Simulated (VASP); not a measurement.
# Sb2Au (Fm-3m) in VASP: a series of runs

Runs on Sb2Au. Level: PBE. Tasks: single point.

All numbers are computed with VASP 6.6.1; they aren't measurements. Logs are shortened: lines on timing, memory, paths and dates and some standing lists are left out, and cuts for length are marked.

## (1) Starting point

The structure is cubic, space group Fm-3m (No. 225). Conventional cell: a = 6.656 Å, b = 6.656 Å, c = 6.656 Å, α = 90.00°, β = 90.00°, γ = 90.00°. Sb (site symmetry -43m) has 4 Au at 2.88 Å as nearest neighbours. Around Au (site symmetry m-3m) lie 8 Sb at 2.88 Å.

## (2) Single point, PBE

INCAR reads:

```
PREC = Accurate
ENCUT = 520
EDIFF = 1E-7
ISMEAR = -1
SIGMA = 0.05
LREAL = F
LASPH = T
NELM = 100
ALGO = Fast
ISIF = 2
LWAVE = F
LCHARG = T
GGA = PE
LELF = T
LVHAR = T
NBANDS = 18
```

KPOINTS reads:

```
regular mesh
0
Gamma
  6 6 6
```

POSCAR reads:

```
Sb2Au
1.0
    0.0000000000      3.3280000000      3.3280000000
    3.3280000000      0.0000000000      3.3280000000
    3.3280000000      3.3280000000      0.0000000000
Sb Au
2 1
Direct
    0.2500000000      0.2500000000      0.2500000000
    0.7500000000      0.7500000000      0.7500000000
    0.0000000000      0.0000000000      0.0000000000
```

Potentials or basis: VASP PAW PBE potentials, release 64 (Sb, Au).

Started as:

```console
$ cat potpaw_PBE.64/Sb/POTCAR potpaw_PBE.64/Au/POTCAR > POTCAR
$ mpirun -np 1 vasp_std > vasp.out
```

OUTCAR:

```text
PREC = Accurate
   ENCUT = 520
   EDIFF = 1E-7
   ISMEAR = -1
   LREAL = F
   LASPH = T
   NELM = 100
   ISIF = 2
   GGA = PE

 ion  position               nearest neighbor table
   1  0.250  0.250  0.250-   3 2.88   3 2.88   3 2.88   3 2.88   2 3.33   2 3.33   2 3.33   2 3.33
                             2 3.33   2 3.33
   2  0.750  0.750  0.750-   3 2.88   3 2.88   3 2.88   3 2.88   1 3.33   1 3.33   1 3.33   1 3.33
                             1 3.33   1 3.33
   3  0.000  0.000  0.000-   2 2.88   2 2.88   2 2.88   1 2.88   2 2.88   1 2.88   1 2.88   1 2.88

  LATTYP: Found a face centered cubic cell.
 ALAT       =     6.6560000000

  Lattice vectors:

 A1 = (   0.0000000000,   3.3280000000,   3.3280000000)
 A2 = (   3.3280000000,   0.0000000000,   3.3280000000)
 A3 = (   3.3280000000,   3.3280000000,   0.0000000000)

Analysis of symmetry for initial positions (statically):
=====================================================================
 Subroutine PRICEL returns:
 Original cell was already a primitive cell.

 Routine SETGRP: Setting up the symmetry group for a
 face centered cubic supercell.

 Subroutine GETGRP returns: Found 48 space group operations
 (whereof 48 operations were pure point group operations)
 out of a pool of 48 trial point group operations.

The static configuration has the point symmetry O_h .

Analysis of symmetry for dynamics (positions and initial velocities):
=====================================================================
 Subroutine PRICEL returns:
 Original cell was already a primitive cell.

 Routine SETGRP: Setting up the symmetry group for a
 face centered cubic supercell.

 Subroutine GETGRP returns: Found 48 space group operations
 (whereof 48 operations were pure point group operations)
 out of a pool of 48 trial point group operations.

The dynamic configuration has the point symmetry O_h .

 Subroutine INISYM returns: Found 48 space group operations
 (whereof 48 operations are pure point group operations),
 and found     1 'primitive' translations

----------------------------------------------------------------------------------------

                                     Primitive cell

  volume of cell :      73.7191

  direct lattice vectors                    reciprocal lattice vectors
     0.000000000  3.328000000  3.328000000    -0.150240385  0.150240385  0.150240385
     3.328000000  0.000000000  3.328000000     0.150240385 -0.150240385  0.150240385
     3.328000000  3.328000000  0.000000000     0.150240385  0.150240385 -0.150240385

  length of vectors
     4.706502736  4.706502736  4.706502736     0.260223980  0.260223980  0.260223980

  position of ions in fractional coordinates (direct lattice)
     0.250000000  0.250000000  0.250000000
     0.750000000  0.750000000  0.750000000
     0.000000000  0.000000000  0.000000000

  ion indices of the primitive-cell ions
   primitive index   ion index
                 1           1
                 2           2
                 3           3

----------------------------------------------------------------------------------------

 KPOINTS: regular mesh

Automatic generation of k-mesh.
 Grid dimensions read from file:
 generate k-points for:    6    6    6

 Generating k-lattice:

  Cartesian coordinates                     Fractional coordinates (reciprocal lattice)
    -0.025040064  0.025040064  0.025040064     0.166666667  0.000000000  0.000000000
     0.025040064 -0.025040064  0.025040064     0.000000000  0.166666667  0.000000000
     0.025040064  0.025040064 -0.025040064     0.000000000  0.000000000  0.166666667

  Length of vectors
     0.043370663  0.043370663  0.043370663

  Shift w.r.t. Gamma in fractional coordinates (k-lattice)
     0.000000000  0.000000000  0.000000000

 Subroutine IBZKPT returns following result:
 ===========================================

 Found     16 irreducible k-points:

 Following reciprocal coordinates:
            Coordinates               Weight
  0.000000  0.000000  0.000000      1.000000
  0.166667  0.000000  0.000000      8.000000
  0.333333  0.000000  0.000000      8.000000
  0.500000  0.000000  0.000000      4.000000
  0.166667  0.166667  0.000000      6.000000
  0.333333  0.166667  0.000000     24.000000
[... 8 lines left out ...]
 -0.333333  0.333333  0.166667     24.000000
 -0.333333  0.500000  0.166667     12.000000
   k-points           NKPTS =     16   k-points in BZ     NKDIM =     16   number of bands    NBANDS=     18
   number of dos      NEDOS =    301   number of ions     NIONS =      3
   total plane-waves  NPLWV =  46656
   dimension x,y,z NGX =    36 NGY =   36 NGZ =   36
   dimension x,y,z NGXF=    72 NGYF=   72 NGZF=   72
   ions per type =               2   1
   NGX,Y,Z   is equivalent  to a cutoff of  12.72, 12.72, 12.72 a.u.
   NGXF,Y,Z  is equivalent  to a cutoff of  25.43, 25.43, 25.43 a.u.
 SYSTEM =  unknown system
   PREC   = accura    normal or accurate (medium, high low for compatibility)
   ISTART =      0    job   : 0-new  1-cont  2-samecut
   ICHARG =      2    charge: 1-file 2-atom 10-const
   ISPIN  =      1    spin polarized calculation?
   LNONCOLLINEAR =      F non collinear calculations
   LSORBIT =      F    spin-orbit coupling
   LASPH  =      T    aspherical Exc in radial PAW
   ENCUT  =  520.0 eV  38.22 Ry    6.18 a.u.   8.75  8.75  8.75*2*pi/ulx,y,z
   NELM   =    100;   NELMIN=  2; NELMDL= -5     # of ELM steps
   EDIFF  = 0.1E-06   stopping-criterion for ELM
   LREAL  =      F    real-space projection
   EDIFFG = 0.1E-05   stopping-criterion for IOM
   NSW    =      0    number of steps for IOM
   IBRION =     -1    ionic relax: 0-MD 1-quasi-New 2-CG
   NFREE  =      0    steps in history (QN), initial steepest desc. (CG)
   ISIF   =      2    stress and relaxation
   ISYM   =      2    0-nonsym 1-usesym 2-fastsym
   POTIM  = 0.5000    time-step for ionic-motion
   TEBEG  =    0.0;   TEEND  =   0.0 temperature during run
   PSTRESS=    0.0 pullay stress
   NELECT =      21.0000    total number of electrons
   NUPDOWN=      -1.0000    fix difference up-down
   EMIN   =  10.00;   EMAX   =-10.00  energy-range for DOS
   EFERMI =   0.00;   METHOD = LEGACY
   ISMEAR =    -1;   SIGMA  =   0.05  broadening in eV -4-tet -1-fermi 0-gaus
   EFERMI_NEDOS =   21; number of points for ismear=-14 and -15
   IALGO  =     68    algorithm
   IMIX   =      4    mixing-type and parameters
     AMIX     =   0.40;   BMIX     =  1.00
     AMIX_MAG =   1.60;   BMIX_MAG =  1.00
  volume/ion in A,a.u.               =      24.57       165.83
  Fermi-wavevector in a.u.,A,eV,Ry     =   1.077179  2.035573 15.787043  1.160315
  Thomas-Fermi vector in A             =   2.213084
   LORBIT       =      0    0 simple, 1 ext, 2 COOP (PROOUT), +10 PAW based schemes
   GGA     = PE    functional components
   LHFCALC =     F    Hartree Fock is set to
   AEXX    =    0.0000 exact exchange contribution
   IVDW    =     0    specifies the selected vdW correction
   LEPSILON=     F    determine dielectric tensor
   LRPA    =     F    only Hartree local field effects (RPA)
 non-spin polarized calculation
 RMM-DIIS sequential band-by-band and
  energy-cutoff  :      520.00
  volume of cell :       73.72
 maximum number of plane-waves:      2012
   NGX = 17   NGY = 17   NGZ = 17

 number of electron      20.9999999 magnetization

 Free energy of the ion-electron system (eV)
  ---------------------------------------------------
  ext. energy  EPLUGINS =         0.00000000
  ---------------------------------------------------
  free energy    TOTEN  =       -11.14350083 eV

  energy without entropy =      -11.13040240  energy(sigma->0) =      -11.13695161

 E-fermi :   8.9226     XC(G=0): -10.4503

 val. band max:        8.8919093218   @ k =   0.1667   0.0000   0.0000
 cond. band min:       8.9322679833   @ k =  -0.1667   0.1667   0.0000
 fundamental gap:      0.0403586615
 Fermi energy:         8.9226455404

 k-point     1 :       0.0000    0.0000    0.0000
  band No.  band energies     occupation
      1      -4.1881      2.00000
      2       2.0589      2.00000
      3       2.1652      2.00000
      4       2.1652      2.00000
      5       2.1652      2.00000
      6       3.4507      2.00000
[... 10 lines left out ...]
     17      11.4140      0.00000
     18      14.7532      0.00000

 k-point     2 :       0.1667    0.0000    0.0000
  band No.  band energies     occupation
      1      -3.9126      2.00000
      2       0.6836      2.00000
      3       2.2677      2.00000
      4       2.2677      2.00000
      5       3.4178      2.00000
      6       3.4178      2.00000
[... 10 lines left out ...]
     17      13.6037      0.00000
     18      15.9886      0.00000

 k-point     3 :       0.3333    0.0000    0.0000
  band No.  band energies     occupation
      1      -3.1348      2.00000
      2      -0.5952      2.00000
      3       2.4633      2.00000
      4       2.4633      2.00000
      5       3.4192      2.00000
      6       3.4192      2.00000
[... 10 lines left out ...]
     17      16.6328      0.00000
     18      18.0320      0.00000

 k-point     4 :       0.5000    0.0000    0.0000
  band No.  band energies     occupation
      1      -2.2599      2.00000
      2      -1.5842      2.00000
      3       2.5411      2.00000
      4       2.5411      2.00000
      5       3.1223      2.00000
      6       3.4847      2.00000
[... 10 lines left out ...]
     17      15.0077      0.00000
     18      17.5217      0.00000

 k-point     5 :       0.1667    0.1667    0.0000
  band No.  band energies     occupation
      1      -3.8205      2.00000
      2       0.5506      2.00000
      3       2.2895      2.00000
      4       2.2895      2.00000
      5       3.2904      2.00000
      6       3.4795      2.00000
[... 10 lines left out ...]
     17      12.9396      0.00000
     18      15.3522      0.00000

 k-point     6 :       0.3333    0.1667    0.0000
  band No.  band energies     occupation
      1      -3.2090      2.00000
      2      -0.3131      2.00000
      3       2.4692      2.00000
      4       2.4765      2.00000
      5       3.1349      2.00000
      6       3.4988      2.00000
[... 10 lines left out ...]
     17      15.5626      0.00000
     18      16.2843      0.00000

 k-point     7 :       0.5000    0.1667    0.0000
  band No.  band energies     occupation
      1      -2.2492      2.00000
      2      -1.3216      2.00000
      3       2.4781      2.00000
      4       2.6416      2.00000
      5       2.9244      2.00000
      6       3.3894      2.00000
[... 10 lines left out ...]
     17      15.8324      0.00000
     18      17.6792      0.00000

 k-point     8 :      -0.3333    0.1667    0.0000
  band No.  band energies     occupation
      1      -2.5805      2.00000
      2      -1.0148      2.00000
      3       2.4197      2.00000
      4       2.6601      2.00000
      5       3.1886      2.00000
      6       3.2971      2.00000
[... 10 lines left out ...]
     17      16.1910      0.00000
     18      17.0218      0.00000

 k-point     9 :      -0.1667    0.1667    0.0000
  band No.  band energies     occupation
      1      -3.4676      2.00000
      2      -0.0595      2.00000
      3       2.3289      2.00000
      4       2.4533      2.00000
      5       3.2982      2.00000
      6       3.4662      2.00000
[... 10 lines left out ...]
     17      14.6302      0.00000
     18      16.6177      0.00000

 k-point    10 :       0.3333    0.3333    0.0000
  band No.  band energies     occupation
      1      -2.7968      2.00000
      2      -0.4621      2.00000
      3       2.4202      2.00000
      4       2.6884      2.00000
      5       2.6884      2.00000
      6       3.5380      2.00000
[... 10 lines left out ...]
     17      15.7974      0.00000
     18      15.7974      0.00000

 k-point    11 :       0.5000    0.3333    0.0000
  band No.  band energies     occupation
      1      -2.0615      2.00000
      2      -0.9348      2.00000
      3       1.7096      2.00000
      4       2.9257      2.00000
      5       2.9390      2.00000
      6       3.3480      2.00000
[... 10 lines left out ...]
     17      16.6450      0.00000
     18      16.9343      0.00000

 k-point    12 :      -0.3333    0.3333    0.0000
  band No.  band energies     occupation
      1      -1.7161      2.00000
      2      -1.4205      2.00000
      3       1.9191      2.00000
      4       2.6369      2.00000
      5       2.9502      2.00000
      6       3.2372      2.00000
[... 10 lines left out ...]
     17      16.5002      0.00000
     18      18.4163      0.00000

 k-point    13 :       0.5000    0.5000    0.0000
  band No.  band energies     occupation
      1      -1.8776      2.00000
      2      -0.8070      2.00000
      3       1.1312      2.00000
      4       3.1477      2.00000
      5       3.1477      2.00000
      6       3.5678      2.00000
[... 10 lines left out ...]
     17      16.6521      0.00000
     18      16.9180      0.00000

 k-point    14 :       0.5000    0.3333    0.1667
  band No.  band energies     occupation
      1      -2.4969      2.00000
      2      -0.8393      2.00000
      3       2.4254      2.00000
      4       2.7370      2.00000
      5       2.7807      2.00000
      6       3.3454      2.00000
[... 10 lines left out ...]
     17      15.9460      0.00000
     18      16.8022      0.00000

 k-point    15 :      -0.3333    0.3333    0.1667
  band No.  band energies     occupation
      1      -1.6891      2.00000
      2      -1.4571      2.00000
      3       2.1260      2.00000
      4       2.4105      2.00000
      5       2.9212      2.00000
      6       3.4086      2.00000
[... 10 lines left out ...]
     17      16.6636      0.00000
     18      17.1923      0.00000

 k-point    16 :      -0.3333    0.5000    0.1667
  band No.  band energies     occupation
      1      -1.6578      2.00000
      2      -1.1327      2.00000
      3       1.4279      2.00000
      4       2.6787      2.00000
      5       3.1514      2.00000
      6       3.2541      2.00000
[... 10 lines left out ...]
     17      16.7349      0.00000
     18      18.1132      0.00000

------------------------ aborting loop because EDIFF is reached ----------------------------------------

  FORCE on cell =-STRESS in cart. coord.  units (eV):
  Direction    XX          YY          ZZ          XY          YZ          ZX
  --------------------------------------------------------------------------------------
  -------------------------------------------------------------------------------------
  Total        4.1973156      4.1973156      4.1973156      0.0000000      0.0000000     -0.0000000
  in kB       91.2225600     91.2225600     91.2225600      0.0000000      0.0000000     -0.0000000
  external PRESSURE =      91.2225600 kB  Pullay stress =       0.0000000 kB

 VOLUME and BASIS-vectors are now :
 -----------------------------------------------------------------------------
  energy-cutoff  :      520.00
  volume of cell :       73.72
      direct lattice vectors                 reciprocal lattice vectors
     0.000000000  3.328000000  3.328000000    -0.150240385  0.150240385  0.150240385
     3.328000000  0.000000000  3.328000000     0.150240385 -0.150240385  0.150240385
     3.328000000  3.328000000  0.000000000     0.150240385  0.150240385 -0.150240385

 POSITION                                       TOTAL-FORCE (eV/Angst)
 -----------------------------------------------------------------------------------
      1.66400      1.66400      1.66400         0.000000      0.000000      0.000000
      4.99200      4.99200      4.99200        -0.000000     -0.000000     -0.000000
      0.00000      0.00000      0.00000         0.000000     -0.000000      0.000000
 -----------------------------------------------------------------------------------
    total drift:                               -0.000000      0.000000      0.000000

  FREE ENERGIE OF THE ION-ELECTRON SYSTEM (eV)
  ---------------------------------------------------
  free  energy   TOTEN  =       -11.1435008254 eV

  energy  without entropy=      -11.1304024017  energy(sigma->0) =      -11.13695161
```

Wall time 24 s (1 thread of AMD EPYC 9R45 (Zen 5), shared host); peak memory 0.18 GiB.

Results:

```
Free energy            : -11.1435 eV
Pressure               : 9.1 GPa
Band gap on the k mesh : none (metal or under the smearing width)
```

The run has no spin-orbit coupling, so splittings on Au, Sb are missing.

## (3) Single point, PBE

INCAR reads:

```
  ALGO = Normal
  EDIFF = 1E-6
  ENCUT = 520
  GGA = PE
  ISIF = 2
  ISMEAR = -1
  LASPH = T
  LCHARG = T
  LELF = T
  LREAL = F
  LVHAR = T
  LWAVE = F
  NBANDS = 18
  NELM = 100
  PREC = Accurate
  SIGMA = 0.25
```

KPOINTS reads:

```
k-points
0
Gamma
  6 6 6
```

POSCAR is that of step 2.

Potentials or basis: VASP PAW PBE potentials, release 64 (Sb, Au).

Started as:

```console
$ cat potpaw_PBE.64/Sb/POTCAR potpaw_PBE.64/Au/POTCAR > POTCAR
$ mpirun -np 1 vasp_std > vasp.out
```

Run time: 20 s. Hardware: 1 thread of AMD EPYC 9R45 (Zen 5), shared host; peak memory 0.18 GiB.

It converged, with:

```yaml
Free_energy: -11.2716 eV
Pressure: 9.0 GPa
Band_gap_on_the_k_mesh: none (metal or under the smearing width)
```

Levels at points of the mesh, in eV from the Fermi level:
```tsv
k point	band 7	band 8	band 9	band 10	band 11	band 12	band 13	band 14
(0.00, 0.00, 0.00)	-5.35	-0.26	-0.26	-0.26	0.58	0.58	0.58	1.61
(0.50, 0.00, 0.00)	-5.32	-2.36	-2.36	-2.32	-1.46	0.24	0.24	4.81
(0.50, 0.50, 0.00)	-5.18	-4.62	-4.62	-3.65	0.43	3.74	3.74	4.01
```

Spin-orbit coupling is left out, which matters for the levels of Au, Sb.

(Continued in part 2 of 2.)
